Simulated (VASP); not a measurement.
# GW on CaZn2As2

Aim: the quasiparticle gap of CaZn2As2, and what it costs to get it. The cell has space group P-3m1. The start is a cell from a database of measured crystal structures.

Calculated with VASP 6.6.1; LDA; plane waves and PAW (As, Zn, Ca_sv), in the first sound run; inputs show where later runs differ.

### 1. Set-up

The structure is trigonal, space group P-3m1 (No. 164). Conventional cell: a = 4.162 Å, b = 4.162 Å, c = 7.010 Å, α = 90.00°, β = 90.00°, γ = 120.00°. Nearest to As lie 4 Zn at 2.53 to 2.61 Å and 3 Ca at 3.01 Å. Nearest to Zn lie 4 As at 2.53 to 2.61 Å. Ca has 6 As at 3.01 Å nearest. Farther neighbours are not listed.

Coordinates:

```cif
data_structure
_symmetry_space_group_name_H-M 'P 1'
_symmetry_Int_Tables_number 1
_cell_length_a 4.1620
_cell_length_b 4.1620
_cell_length_c 7.0100
_cell_angle_alpha 90.000
_cell_angle_beta 90.000
_cell_angle_gamma 120.000
_cell_volume 105.16
loop_
_atom_site_label
_atom_site_type_symbol
_atom_site_fract_x
_atom_site_fract_y
_atom_site_fract_z
_atom_site_occupancy
As1 As 0.33333 0.66667 0.25830 1
As2 As 0.66667 0.33333 0.74170 1
Zn3 Zn 0.33333 0.66667 0.63030 1
Zn4 Zn 0.66667 0.33333 0.36970 1
Ca5 Ca 0.00000 0.00000 0.00000 1
```

### 2. Relaxation

The atoms are relaxed first inside the given cell, which is kept (ISIF = 2), since band edges depend on the positions.

The input, INCAR:

```
SYSTEM = CaZn2As2
PREC = Accurate
ENCUT = 400
EDIFF = 1E-06
NELM = 100
ISMEAR = 0
SIGMA = 0.05
LREAL = .FALSE.
ALGO = Normal
GGA = CA
NBANDS = 28
LWAVE = .FALSE.
LCHARG = .FALSE.
KPAR = 8
IBRION = 2
NSW = 60
ISIF = 2
EDIFFG = -0.01
```

The input, POSCAR:

```
CaZn2As2
1.0
    4.1620000000      0.0000000000      0.0000000000
   -2.0810000000      3.6043977306      0.0000000000
    0.0000000000      0.0000000000      7.0100000000
As Zn Ca
2 2 1
Direct
    0.3333333333      0.6666666667      0.2583000000
    0.6666666667      0.3333333333      0.7417000000
    0.3333333333      0.6666666667      0.6303000000
    0.6666666667      0.3333333333      0.3697000000
    0.0000000000      0.0000000000      0.0000000000
```

The input, KPOINTS:

```
Automatic mesh
0
Gamma
6 6 3
0 0 0
```

PAW data sets: As, Zn and Ca_sv (PBE family, release 64).

Started as:

```console
$ mpirun -np 8 vasp_std
```

Output:

```text
[banner, memory and clock lines left out]
running    8 mpi-ranks, on    1 nodes
 distrk:  each k-point on    1 cores,    8 groups
 distr:  one band on    1 cores,    1 groups

 POSCAR found type information on POSCAR AsZnCa
 POSCAR found :  3 types and       5 ions
|                                                                             |
|           W    W    AA    RRRRR   N    N  II  N    N   GGGG   !!!           |
|           W    W   A  A   R    R  NN   N  II  NN   N  G    G  !!!           |
|           W    W  A    A  R    R  N N  N  II  N N  N  G       !!!           |
|           W WW W  AAAAAA  RRRRR   N  N N  II  N  N N  G  GGG   !            |
|           WW  WW  A    A  R   R   N   NN  II  N   NN  G    G                |
|           W    W  A    A  R    R  N    N  II  N    N   GGGG   !!!           |
|                                                                             |
|     For optimal performance we recommend to set                             |
|       NCORE = 2 up to number-of-cores-per-socket                            |
|     NCORE specifies how many cores store one orbital (NPAR=cpu/NCORE).      |
|     This setting can greatly improve the performance of VASP for DFT.       |
|     The default, NCORE=1 might be grossly inefficient on modern             |
|     multi-core architectures or massively parallel machines. Do your        |
|     Unfortunately you need to use the default for GW and RPA                |
|     calculations (for HF NCORE is supported but not extensively tested      |
|     yet).                                                                   |
|                                                                             |

|                                                                             |
|               ----> ADVICE to this user running VASP <----                  |
|                                                                             |
|     You enforced a specific xc type in the INCAR file but a different       |
|     [... a line on the potential file left out ...]
|     I HOPE YOU KNOW WHAT YOU ARE DOING!                                     |
|                                                                             |

 LDA part: xc-table for (Slater(with rela. corr.)+CA(PZ))
 , standard interpolation
 POSCAR, INCAR and KPOINTS ok, starting setup
 FFT: planning ... GRIDC
 FFT: planning ... GRID_SOFT
 FFT: planning ... GRID
 WAVECAR not read
 entering main loop
       N       E                     dE             d eps       ncg     rms          rms(c)
DAV:   1     0.274009503627E+03    0.27401E+03   -0.17835E+04   952   0.147E+03
DAV:   2    -0.892008971223E+00   -0.27490E+03   -0.26841E+03   968   0.349E+02
DAV:   3    -0.206690234205E+02   -0.19777E+02   -0.19398E+02  1184   0.101E+02
DAV:   4    -0.214154841550E+02   -0.74646E+00   -0.74358E+00  1592   0.149E+01
DAV:   5    -0.214247927668E+02   -0.93086E-02   -0.93043E-02  1228   0.153E+00    0.671E+00
DAV:   6    -0.201473761736E+02    0.12774E+01   -0.56834E+00  1224   0.469E+01    0.537E+00
DAV:   7    -0.201348569221E+02    0.12519E-01   -0.16339E+00  1056   0.907E+00    0.248E+00
DAV:   8    -0.201221074818E+02    0.12749E-01   -0.52359E-02  1420   0.220E+00    0.785E-01
DAV:   9    -0.201190045230E+02    0.31030E-02   -0.10062E-02  1236   0.151E+00    0.947E-02
DAV:  10    -0.201189634878E+02    0.41035E-04   -0.11181E-03  1256   0.307E-01    0.583E-02
DAV:  11    -0.201189862992E+02   -0.22811E-04   -0.15764E-04  1140   0.771E-02    0.209E-02
DAV:  12    -0.201189890822E+02   -0.27830E-05   -0.15683E-05  1504   0.324E-02    0.700E-03
DAV:  13    -0.201189885380E+02    0.54422E-06   -0.21912E-06   824   0.157E-02
   1 F= -.20118989E+02 E0= -.20118988E+02  d E =-.201190E+02
 curvature:   0.00 expect dE= 0.000E+00 dE for cont linesearch  0.000E+00
 trial: gam= 0.00000 g(F)=  0.132E-02 g(S)=  0.000E+00 ort = 0.000E+00 (trialstep = 0.100E+01)
 search vector abs. value=  0.132E-02
 bond charge predicted
       N       E                     dE             d eps       ncg     rms          rms(c)
DAV:   1    -0.201199379727E+02   -0.94889E-03   -0.35839E-02   996   0.756E-01    0.494E-02
DAV:   2    -0.201200728431E+02   -0.13487E-03   -0.20336E-03  1128   0.172E-01    0.243E-02
DAV:   3    -0.201200669037E+02    0.59394E-05   -0.48423E-05  1356   0.316E-02    0.144E-02
DAV:   4    -0.201200665107E+02    0.39301E-06   -0.66178E-06   992   0.128E-02
   2 F= -.20120067E+02 E0= -.20120066E+02  d E =-.107797E-02
[...]
3 F= -.20120788E+02 E0= -.20120787E+02  d E =-.179918E-02
[...]
4 F= -.20120788E+02 E0= -.20120788E+02  d E =-.179948E-02
[...]
5 F= -.20120843E+02 E0= -.20120843E+02  d E =-.553685E-04
 ZBRENT: can't locate minimum, use default step
 trial-energy change:   -0.000055  1 .order   -0.000055   -0.000062   -0.000048
 step:   5.4001(harm=  6.1384)  dis= 0.00578  next Energy=   -20.120929 (dE=-0.141E-03)
 bond charge predicted
       N       E                     dE             d eps       ncg     rms          rms(c)
DAV:   1    -0.201208866226E+02   -0.43165E-04   -0.18911E-01   980   0.232E+00    0.156E-02
DAV:   2    -0.201209269110E+02   -0.40288E-04   -0.41050E-04  1120   0.138E-01    0.106E-02
DAV:   3    -0.201209264698E+02    0.44123E-06   -0.68460E-06  1388   0.125E-02
   6 F= -.20120926E+02 E0= -.20120926E+02  d E =-.138453E-03
 curvature:  -3.11 expect dE=-0.264E-05 dE for cont linesearch -0.254E-05
 trial: gam=-0.11709 g(F)=  0.849E-06 g(S)=  0.000E+00 ort = 0.624E-05 (trialstep = 0.216E+01)
 search vector abs. value=  0.426E-07
 reached required accuracy - stopping structural energy minimisation
```

Run time: 24 s. Hardware: 8 MPI ranks of Intel Xeon Platinum 8559C (Emerald Rapids), shared host; peak memory 1.6 GiB; 2.9 min of CPU time.

Lines that name or quote the potential files are left out of all logs, and their timing lines are given in words.

Parts of OUTCAR (step 2):

```text
ion  position               nearest neighbor table
   1  0.333  0.667  0.258-   4 2.53   4 2.53   4 2.53   3 2.61   5 3.01   5 3.01   5 3.01
   2  0.667  0.333  0.742-   3 2.53   3 2.53   3 2.53   4 2.61   5 3.01   5 3.01   5 3.01
   3  0.333  0.667  0.630-   2 2.53   2 2.53   2 2.53   1 2.61   4 3.02   4 3.02   4 3.02
   4  0.667  0.333  0.370-   1 2.53   1 2.53   1 2.53   2 2.61   3 3.02   3 3.02   3 3.02
   5  0.000  0.000  0.000-   1 3.01   2 3.01   2 3.01   1 3.01   2 3.01   1 3.01

  LATTYP: Found a hexagonal cell.
 ALAT       =     4.1620000000
 C/A-ratio  =     1.6842864008

 Subroutine GETGRP returns: Found 12 space group operations
 (whereof 12 operations were pure point group operations)

The static configuration has the point symmetry D_3d.

 Found     17 irreducible k-points:

   k-points           NKPTS =     17   k-points in BZ     NKDIM =     17   number of bands    NBANDS=     28

   dimension x,y,z NGX =    28 NGY =   28 NGZ =   48
   dimension x,y,z NGXF=    56 NGYF=   56 NGZF=   96

   ENCUT  =  400.0 eV  29.40 Ry    5.42 a.u.   6.79  6.79 11.43*2*pi/ulx,y,z

   NELECT =      44.0000    total number of electrons

 k-points in reciprocal lattice and weights: Automatic mesh
   0.00000000  0.00000000  0.00000000       0.009
   0.16666667  0.00000000  0.00000000       0.056
   0.33333333  0.00000000  0.00000000       0.056
   0.50000000 -0.00000000  0.00000000       0.028
   0.16666667  0.16666667  0.00000000       0.056
   0.33333333  0.16666667  0.00000000       0.111
   0.33333333  0.33333333  0.00000000       0.019
   0.00000000  0.00000000  0.33333333       0.019
   0.16666667  0.00000000  0.33333333       0.056
[...]
-0.16666667  0.50000000  0.33333333       0.111
   0.33333333  0.33333333  0.33333333       0.037

 average (electrostatic) potential at core
       1 -50.3282       2 -50.3282       3 -35.7730       4 -35.7730       5 -46.1071

 E-fermi :   3.5425

 k-point     1 :       0.0000    0.0000    0.0000
  band No.  band energies     occupation
    ...
     18       2.0036      2.00000
     19       2.0036      2.00000
     20       3.3378      2.00000
     21       3.4041      1.99991
     22       3.4041      1.99991
     23       3.6748      0.00018
     24       4.1986      0.00000
     25       5.3606      0.00000
     26       5.8810      0.00000
     27       5.8810      0.00000
    ...

 k-point     2 :       0.1667    0.0000    0.0000
  band No.  band energies     occupation
    ...
     18       0.3821      2.00000
     19       1.4816      2.00000
     20       1.7007      2.00000
     21       2.8390      2.00000
     22       2.8469      2.00000
     23       4.7893      0.00000
     24       5.0293      0.00000
     25       5.8916      0.00000
     26       6.3856      0.00000
     27       6.4750      0.00000
    ...

 k-point     3 :       0.3333    0.0000    0.0000
  band No.  band energies     occupation
    ...
     18      -1.1440      2.00000
     19      -0.0715      2.00000
     20       1.1559      2.00000
     21       1.8547      2.00000
     22       2.1565      2.00000
     23       4.2527      0.00000
     24       5.6228      0.00000
     25       6.3674      0.00000
     26       6.8856      0.00000
     27       6.9304      0.00000
    ...

  Total       -2.7994412     -2.7994412     -2.7613798     -0.0000000     -0.0000000      0.0000000
  in kB      -42.6509914    -42.6509914    -42.0711051     -0.0000000     -0.0000000      0.0000000
  external PRESSURE =     -42.4576960 kB  Pullay stress =       0.0000000 kB

  energy-cutoff  :      400.00
  volume of cell :      105.16
      direct lattice vectors                 reciprocal lattice vectors
     4.162000000  0.000000000  0.000000000     0.240269101  0.138719430  0.000000000
    -2.081000000  3.604397731  0.000000000     0.000000000  0.277438861  0.000000000
     0.000000000  0.000000000  7.010000000     0.000000000  0.000000000  0.142653352

 POSITION                                       TOTAL-FORCE (eV/Angst)
 -----------------------------------------------------------------------------------
     -0.00000      2.40293      1.82668        -0.000000     -0.000000     -0.000326
      2.08100      1.20147      5.18332         0.000000     -0.000000      0.000326
     -0.00000      2.40293      4.42564        -0.000000     -0.000000      0.002948
      2.08100      1.20147      2.58436         0.000000      0.000000     -0.002948
      4.16200      0.00000      0.00000         0.000000     -0.000000      0.000000
 -----------------------------------------------------------------------------------
    total drift:                                0.000000     -0.000000      0.000000

  FREE ENERGIE OF THE ION-ELECTRON SYSTEM (eV)
  ---------------------------------------------------
  free  energy   TOTEN  =       -20.1209264698 eV

  energy  without entropy=      -20.1209259869  energy(sigma->0) =      -20.12092623

 reached required accuracy - stopping structural energy minimisation

[... 3 further parts left out ...]
```

CONTCAR:

```
CaZn2As2
   1.00000000000000
     4.1619999999999999    0.0000000000000000    0.0000000000000000
    -2.0810000000000000    3.6043977306000001    0.0000000000000000
     0.0000000000000000    0.0000000000000000    7.0099999999999998
  As              Zn              Ca
     2     2     1
Direct
     0.3333333332999970    0.6666666667000030    0.2605814796381269
     0.6666666667000030    0.3333333332999970    0.7394185203618731
     0.3333333332999970    0.6666666667000030    0.6313316790195068
     0.6666666667000030    0.3333333332999970    0.3686683209804932
     1.0000000000000000    0.0000000000000000    0.0000000000000000
```

The PAW data sets were made with PBE, though LDA sets exist; this is a small mismatch. The run keeps the 12 symmetry operations of its start, so it cannot find a distortion of lower symmetry.

Relaxation path:

| step | energy less that of the first step (eV) | largest force (eV/Å) |
| --- | --- | --- |
| 1 | 0.0000 | 0.1166 |
| 2 | -0.0011 | 0.0726 |
| 3 | -0.0018 | 0.0216 |
| 4 | -0.0018 | 0.0217 |
| 5 | -0.0019 | 0.0170 |
| 6 | -0.0019 | 0.0029 |

The atoms that moved most (Å):

| atom | dx | dy | dz | length |
| --- | --- | --- | --- | --- |
| As2 | 0.000 | 0.000 | -0.016 | 0.016 |
| As1 | 0.000 | 0.000 | 0.016 | 0.016 |
| Zn3 | 0.000 | 0.000 | 0.007 | 0.007 |
| Zn4 | 0.000 | 0.000 | -0.007 | 0.007 |

The relaxed structure:

```cif
data_structure
_symmetry_space_group_name_H-M 'P 1'
_symmetry_Int_Tables_number 1
_cell_length_a 4.1620
_cell_length_b 4.1620
_cell_length_c 7.0100
_cell_angle_alpha 90.000
_cell_angle_beta 90.000
_cell_angle_gamma 120.000
_cell_volume 105.16
loop_
_atom_site_label
_atom_site_type_symbol
_atom_site_fract_x
_atom_site_fract_y
_atom_site_fract_z
_atom_site_occupancy
As1 As 0.33333 0.66667 0.26058 1
As2 As 0.66667 0.33333 0.73942 1
Zn3 Zn 0.33333 0.66667 0.63133 1
Zn4 Zn 0.66667 0.33333 0.36867 1
Ca5 Ca 0.00000 0.00000 0.00000 1
```

This step gave:

* free energy (TOTEN): -20.12 eV
* Fermi energy: 3.542 eV
* pressure: -4.246 GPa

At LDA, with these data sets, the largest force is down to 0.0029 eV/Å.

(Part 1 of 4 ends here.)

[Lines on the potential files, build, host, timing and source positions are cut from VASP's logs without a mark.]

[Logs are printed without paths, hosts, clocks, repeated set-up lines and the standing remarks that a program may print on its own settings, such as how far it seeks lower states.]

[Hosts, paths, dates, database ids (printed as entryN), source tags and the programs' standing remarks are cut or masked in the printed files.]

[Pressures printed for these runs are not shown converged in the cutoff: they can be off by several GPa and have the wrong sign.]

[In band tables of VASP the shares of atoms and orbitals are scaled to a sum of 1 inside the atoms' spheres.]
